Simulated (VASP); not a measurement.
# SrC2 (I4/mmm) in VASP: further runs, part 2 of 2

VASP 6.6.1. The steps go on from the part before.

### Step 3. Relaxation of cell and atoms, PBEsol, target pressure 6 GPa, at which the enthalpy is minimised

Contents of INCAR:

```
  PREC = Accurate
  ENCUT = 600
  EDIFF = 1E-7
  ISMEAR = 0
  SIGMA = 0.01
  LREAL = False
  LASPH = True
  NELM = 120
  ALGO = Normal
  ISIF = 3
  LWAVE = False
  LCHARG = False
  GGA = PS
  IBRION = 2
  NSW = 100
  EDIFFG = -0.01
  PSTRESS = 60.0
  GGA_COMPAT = False
  NELMIN = 4
```

Contents of KPOINTS:

```
regular mesh
0
Gamma
  6 6 6
```

Contents of POSCAR:

```
SrC2
1.0
   -2.0571500000      2.0571500000      3.3830000000
    2.0571500000     -2.0571500000      3.3830000000
    2.0571500000      2.0571500000     -3.3830000000
Sr C
1 2
Direct
    0.0000000000      0.0000000000      0.0000000000
    0.4120000000      0.4120000000      0.0000000000
    0.5880000000      0.5880000000      0.0000000000
```

Potentials or basis: VASP PAW PBE potentials, release 64 (Sr_sv, C).

The run is started by

```sh
$ cat potpaw_PBE.64/Sr_sv/POTCAR potpaw_PBE.64/C/POTCAR > POTCAR
$ mpirun -np 1 vasp_std > vasp.out
```

OUTCAR:

```text
PREC = Accurate
   ENCUT = 600
   EDIFF = 1E-7
   ISMEAR = 0
   LREAL = False
   LASPH = True
   NELM = 120
   ISIF = 3
   GGA = PS
   IBRION = 2
   NSW = 100
   EDIFFG = -0.01
   PSTRESS = 60.0
   NELMIN = 4

 ion  position               nearest neighbor table
   1  0.000  0.000  0.000-   2 2.79   3 2.79   3 2.97   2 2.97   3 2.97   3 2.97   3 2.97   2 2.97
                             2 2.97   2 2.97
   2  0.412  0.412  0.000-   3 1.19   1 2.79   1 2.97   1 2.97   1 2.97   1 2.97
   3  0.588  0.588  0.000-   2 1.19   1 2.79   1 2.97   1 2.97   1 2.97   1 2.97

  LATTYP: Found a body centered tetragonal cell.
 ALAT       =     4.1143000000
 C/A-ratio  =     1.6445081788

  Lattice vectors:

 A1 = (  -2.0571500000,   2.0571500000,   3.3830000000)
 A2 = (   2.0571500000,  -2.0571500000,   3.3830000000)
 A3 = (   2.0571500000,   2.0571500000,  -3.3830000000)

Analysis of symmetry for initial positions (statically):
=====================================================================
 Subroutine PRICEL returns:
 Original cell was already a primitive cell.

 Routine SETGRP: Setting up the symmetry group for a
 body centered tetragonal supercell.

 Subroutine GETGRP returns: Found 16 space group operations
 (whereof 16 operations were pure point group operations)
 out of a pool of 16 trial point group operations.

The static configuration has the point symmetry D_4h.

Analysis of symmetry for dynamics (positions and initial velocities):
=====================================================================
 Subroutine PRICEL returns:
 Original cell was already a primitive cell.

[... 289 lines left out ...]
      8      -0.2563      2.00000
      9      -0.2563      2.00000
     10       4.0205      0.00000
     11       4.0205      0.00000
     12       5.1115      0.00000
     13       5.8575      0.00000
[... 356 lines left out ...]
      2     -14.7065      2.00000
      3     -14.5703      2.00000
      4     -14.5313      2.00000
      5     -11.5433      2.00000
      6      -3.1086      2.00000
      7      -0.8511      2.00000
      8      -0.6491      2.00000
      9       0.3389      2.00000
     10       4.8207      0.00000
     11       5.5395      0.00000
     12       5.6375      0.00000
     13       6.9107      0.00000

 [... further k-points ...]

[... ionic steps 4 to 12 ...]

--------------------------------------- Ionic step       13  -------------------------------------------

 number of electron      18.0000000 magnetization

------------------------ aborting loop because EDIFF is reached ----------------------------------------
[... 73 lines left out ...]
--------------------------------------- Ionic step       15  -------------------------------------------

 number of electron      18.0000000 magnetization

 Free energy of the ion-electron system (eV)
  ---------------------------------------------------
  ext. energy  EPLUGINS =         0.00000000
  ---------------------------------------------------
  free energy    TOTEN  =       -20.74587797 eV

  energy without entropy =      -20.74587797  energy(sigma->0) =      -20.74587797

 E-fermi :   1.3303     XC(G=0):  -9.7115

 val. band max:        1.2743613054   @ k =  -0.3333  -0.3333   0.3333
 cond. band min:       2.3380128239   @ k =   0.5000   0.5000   0.0000
 fundamental gap:      1.0636515185
 Fermi energy:         1.3303249781

 k-point     1 :       0.0000    0.0000    0.0000
  band No.  band energies     occupation
      1     -31.4475      2.00000
      2     -13.4717      2.00000
      3     -13.4717      2.00000
      4     -13.3663      2.00000
      5     -11.4203      2.00000
      6      -1.2385      2.00000
      7      -1.0744      2.00000
      8       0.3785      2.00000
      9       0.3785      2.00000
     10       4.5026      0.00000
     11       4.5026      0.00000
     12       5.7032      0.00000
     13       7.1078      0.00000
[... 402 lines left out ...]
  energy  without entropy=      -20.7458779694  energy(sigma->0) =      -20.74587797

  enthalpy is  TOTEN    =       -18.8556745716 eV   P V=        1.8902033977

 reached required accuracy - stopping structural energy minimisation
```

OSZICAR:

```text
N       E                     dE             d eps       ncg     rms          rms(c)
DAV:   1     0.833874625352E+02    0.83387E+02   -0.97970E+03   780   0.142E+03
DAV:   2    -0.184751430296E+02   -0.10186E+03   -0.97960E+02   993   0.249E+02
[... 154 lines left out ...]
       N       E                     dE             d eps       ncg     rms          rms(c)
DAV:   1    -0.207460037884E+02   -0.27237E-02   -0.34972E-03   912   0.502E-01    0.950E-02
DAV:   2    -0.207459085972E+02    0.95191E-04   -0.23579E-04   996   0.136E-01    0.480E-02
DAV:   3    -0.207458775927E+02    0.31005E-04   -0.80436E-05  1258   0.635E-02    0.425E-02
DAV:   4    -0.207458782218E+02   -0.62915E-06   -0.78977E-06  1322   0.174E-02    0.201E-02
DAV:   5    -0.207458779977E+02    0.22417E-06   -0.69245E-06  1280   0.150E-02    0.314E-03
DAV:   6    -0.207458779694E+02    0.28307E-07   -0.12431E-07   785   0.318E-03
  15 F= -.18855675E+02 E0= -.18855675E+02  d E =-.362493E-04
```

CONTCAR:

```text
SrC2
   1.00000000000000
    -1.9539158702863673    1.9539158702863673    3.3051879399840476
     1.9539158702863673   -1.9539158702863673    3.3051879399840476
     1.9539158702863673    1.9539158702863673   -3.3051879399840476
  Sr              C
     1     2
Direct
     0.0000000000000000    0.0000000000000000    0.0000000000000000
     0.4048782375547726    0.4048782375547726    0.0000000000000000
     0.5951217624452271    0.5951217624452271    0.0000000000000000

  0.00000000E+00  0.00000000E+00  0.00000000E+00
  0.00000000E+00  0.00000000E+00  0.00000000E+00
  0.00000000E+00  0.00000000E+00  0.00000000E+00
```

Wall time 2.5 min (1 thread of Intel Xeon 6975P-C (Granite Rapids), shared host); peak memory 0.22 GiB.

What came out:

* Free energy: -20.7459 eV
* Relaxed volume: 16.82 Å³/atom
* Relaxed cell: a = 4.308 Å, b = 4.308 Å, c = 4.308 Å, α = 126.06°, β = 126.06°, γ = 79.79°
* Space group after relaxing (to 0.1 Å): I4/mmm (No. 139)
* Energy change on relaxing (the run minimises the enthalpy): -50.7 meV/atom
* Ionic steps: 15
* Pressure after relaxing: 6.0 GPa
* Largest force after relaxing: 0.003 eV/Å
* Band gap on the k mesh: 1.06 eV (least direct gap 2.01 eV)

Forces in eV/Å, atoms in the order of the input:
```
Sr   0.000  0.000  0.000
C    0.000  0.000  0.003
C    0.000  0.000 -0.003
```

The path:
```csv
step,energy change (eV),largest force (eV/Å),pressure (GPa),volume (Å³)
1,0.0000,6.8208,5.34,57.27
2,5.2978,5.7424,-13.15,56.32
3,2.2452,9.4714,-13.65,56.85
4,0.2140,6.3820,-8.80,57.11
5,-0.1634,2.8831,-4.67,57.19
6,-0.2293,0.0225,-1.49,57.23
7,-0.1799,0.1610,5.11,51.42
8,-0.1545,0.1744,6.27,50.67
9,-0.1251,1.8204,4.02,50.38
10,-0.1538,0.3053,5.72,50.61
11,-0.1457,0.0121,6.25,50.31
12,-0.1475,0.0343,6.16,50.35
13,-0.1512,0.0894,6.16,50.45
14,-0.1496,0.0347,6.16,50.41
15,-0.1522,0.0031,6.01,50.47
```

Final structure:
```
CELL_PARAMETERS angstrom
-1.95392 1.95392 3.30519
1.95392 -1.95392 3.30519
1.95392 1.95392 -3.30519
ATOMIC_POSITIONS crystal
Sr 0.00000 0.00000 0.00000
C 0.40488 0.40488 0.00000
C 0.59512 0.59512 0.00000
```

Caveat: the cell is relaxed towards a set pressure, so the run minimises the enthalpy, not the energy; the PAW data sets were made with another functional, which shifts forces and pressure a little.

### Step 4. Relaxation of cell and atoms, PBEsol, target pressure 8 GPa, at which the enthalpy is minimised

Contents of INCAR:

```
SYSTEM = SrC2
PREC = Accurate ; ENCUT = 600
EDIFF = 1E-7 ; ISMEAR = 0
SIGMA = 0.01 ; LREAL = .False.
LASPH = .True. ; NELM = 120
ALGO = Normal ; ISIF = 3
LWAVE = .False. ; LCHARG = .False.
GGA = PS ; IBRION = 2
NSW = 100 ; EDIFFG = -0.01
PSTRESS = 80.0 ; GGA_COMPAT = .False.
NELMIN = 4
```

Contents of KPOINTS:

```
Automatic mesh
0
Gamma
  6 6 6
  0 0 0
```

POSCAR is that of step 3.

The run is started by

```sh
$ cat potpaw_PBE.64/Sr_sv/POTCAR potpaw_PBE.64/C/POTCAR > POTCAR
$ mpirun -np 1 vasp_std > vasp.out
```

It took 3.1 min on 1 thread of Intel Xeon 6975P-C (Granite Rapids), shared host; peak memory 0.22 GiB.

Results (log left out):

```
Free energy                                                : -20.6926 eV
Relaxed volume                                             : 16.42 Å³/atom
Relaxed cell                                               : a = 4.277 Å, b = 4.277 Å, c = 4.277 Å, α = 126.19°, β = 126.19°, γ = 79.58°
Space group after relaxing (to 0.1 Å)                      : I4/mmm (No. 139)
Energy change on relaxing (the run minimises the enthalpy) : -33.0 meV/atom
Ionic steps                                                : 16
Pressure after relaxing                                    : 8.0 GPa
Largest force after relaxing                               : 0.003 eV/Å
Band gap on the k mesh                                     : 0.96 eV (least direct gap 1.95 eV)
```

Forces on the atoms (eV/Å):
```
Sr   0.000  0.000  0.000
C    0.000  0.000  0.003
C    0.000  0.000 -0.003
```

Step by step:
```tsv
step	energy change (eV)	largest force (eV/Å)	pressure (GPa)	volume (Å³)
1	0.0000	6.8208	5.34	57.27
2	5.1581	5.8485	-12.03	54.38
3	2.2112	9.4930	-12.94	55.80
4	0.2097	6.3835	-8.49	56.67
5	-0.1661	2.8688	-4.48	56.96
6	-0.2304	0.0874	-1.52	57.11
7	-0.1129	0.2020	7.93	49.67
8	-0.1013	0.2094	8.36	49.43
9	-0.0558	2.1277	5.79	49.05
10	-0.0994	0.3620	7.73	49.35
11	-0.0869	0.0437	8.41	49.02
12	-0.0903	0.0328	8.27	49.08
13	-0.0973	0.0445	8.11	49.22
14	-0.0974	0.0450	8.11	49.22
15	-0.1031	0.1377	7.68	49.34
16	-0.0989	0.0034	8.00	49.25
```

Final structure:
```yaml
crystal:
  lattice:
    - [-1.93554, 1.93554, 3.28662]
    - [1.93554, -1.93554, 3.28662]
    - [1.93554, 1.93554, -3.28662]
  atoms:
    - { symbol: Sr, position: [0.00000, 0.00000, 0.00000] }
    - { symbol: C, position: [0.40443, 0.40443, 0.00000] }
    - { symbol: C, position: [0.59557, 0.59557, 0.00000] }
```

Levels at points of the mesh, in eV from the valence-band top:
| k point | band 5 | band 6 | band 7 | band 8 | band 9 | band 10 | band 11 | band 12 | band 13 |
| --- | --- | --- | --- | --- | --- | --- | --- | --- | --- |
| (0.00, 0.00, 0.00) | -12.77 | -2.59 | -2.36 | -0.91 | -0.91 | 3.18 | 3.18 | 4.40 | 5.94 |
| (0.50, 0.00, 0.00) | -11.73 | -4.21 | -2.51 | -2.02 | -0.39 | 4.73 | 5.82 | 6.91 | 7.55 |
| (0.50, 0.50, 0.00) | -12.57 | -2.85 | -2.00 | -1.20 | -0.99 | 0.96 | 5.81 | 8.12 | 9.67 |
| (0.50, 0.50, 0.50) | -12.58 | -3.85 | -1.31 | -1.31 | -0.04 | 3.04 | 6.86 | 6.86 | 6.87 |

Caveat: the cell is relaxed towards a set pressure, so the run minimises the enthalpy, not the energy; the PAW data sets were made with another functional, which shifts forces and pressure a little.

### Step 5. The runs side by side

```tsv
cell	gap on the mesh (eV)	pressure (GPa)
relaxed to 4 GPa	1.18	4.0
relaxed to 6 GPa	1.06	6.0
relaxed to 8 GPa	0.96	8.0
```

Alike in all rows: task relaxation of cell and atoms; level PBEsol; potentials or basis VASP PAW PBE potentials, release 64 (Sr_sv, C); no spin polarisation; k mesh 6 × 6 × 6; cutoff (eV) 600; smearing gaussian 0.01 eV.

Caveats: the cell is relaxed towards a set pressure, so the run minimises the enthalpy, not the energy; the PAW data sets were made with another functional, which shifts forces and pressure a little.

Total energies depend on the potentials used, so only differences within one code and one set of settings carry meaning.
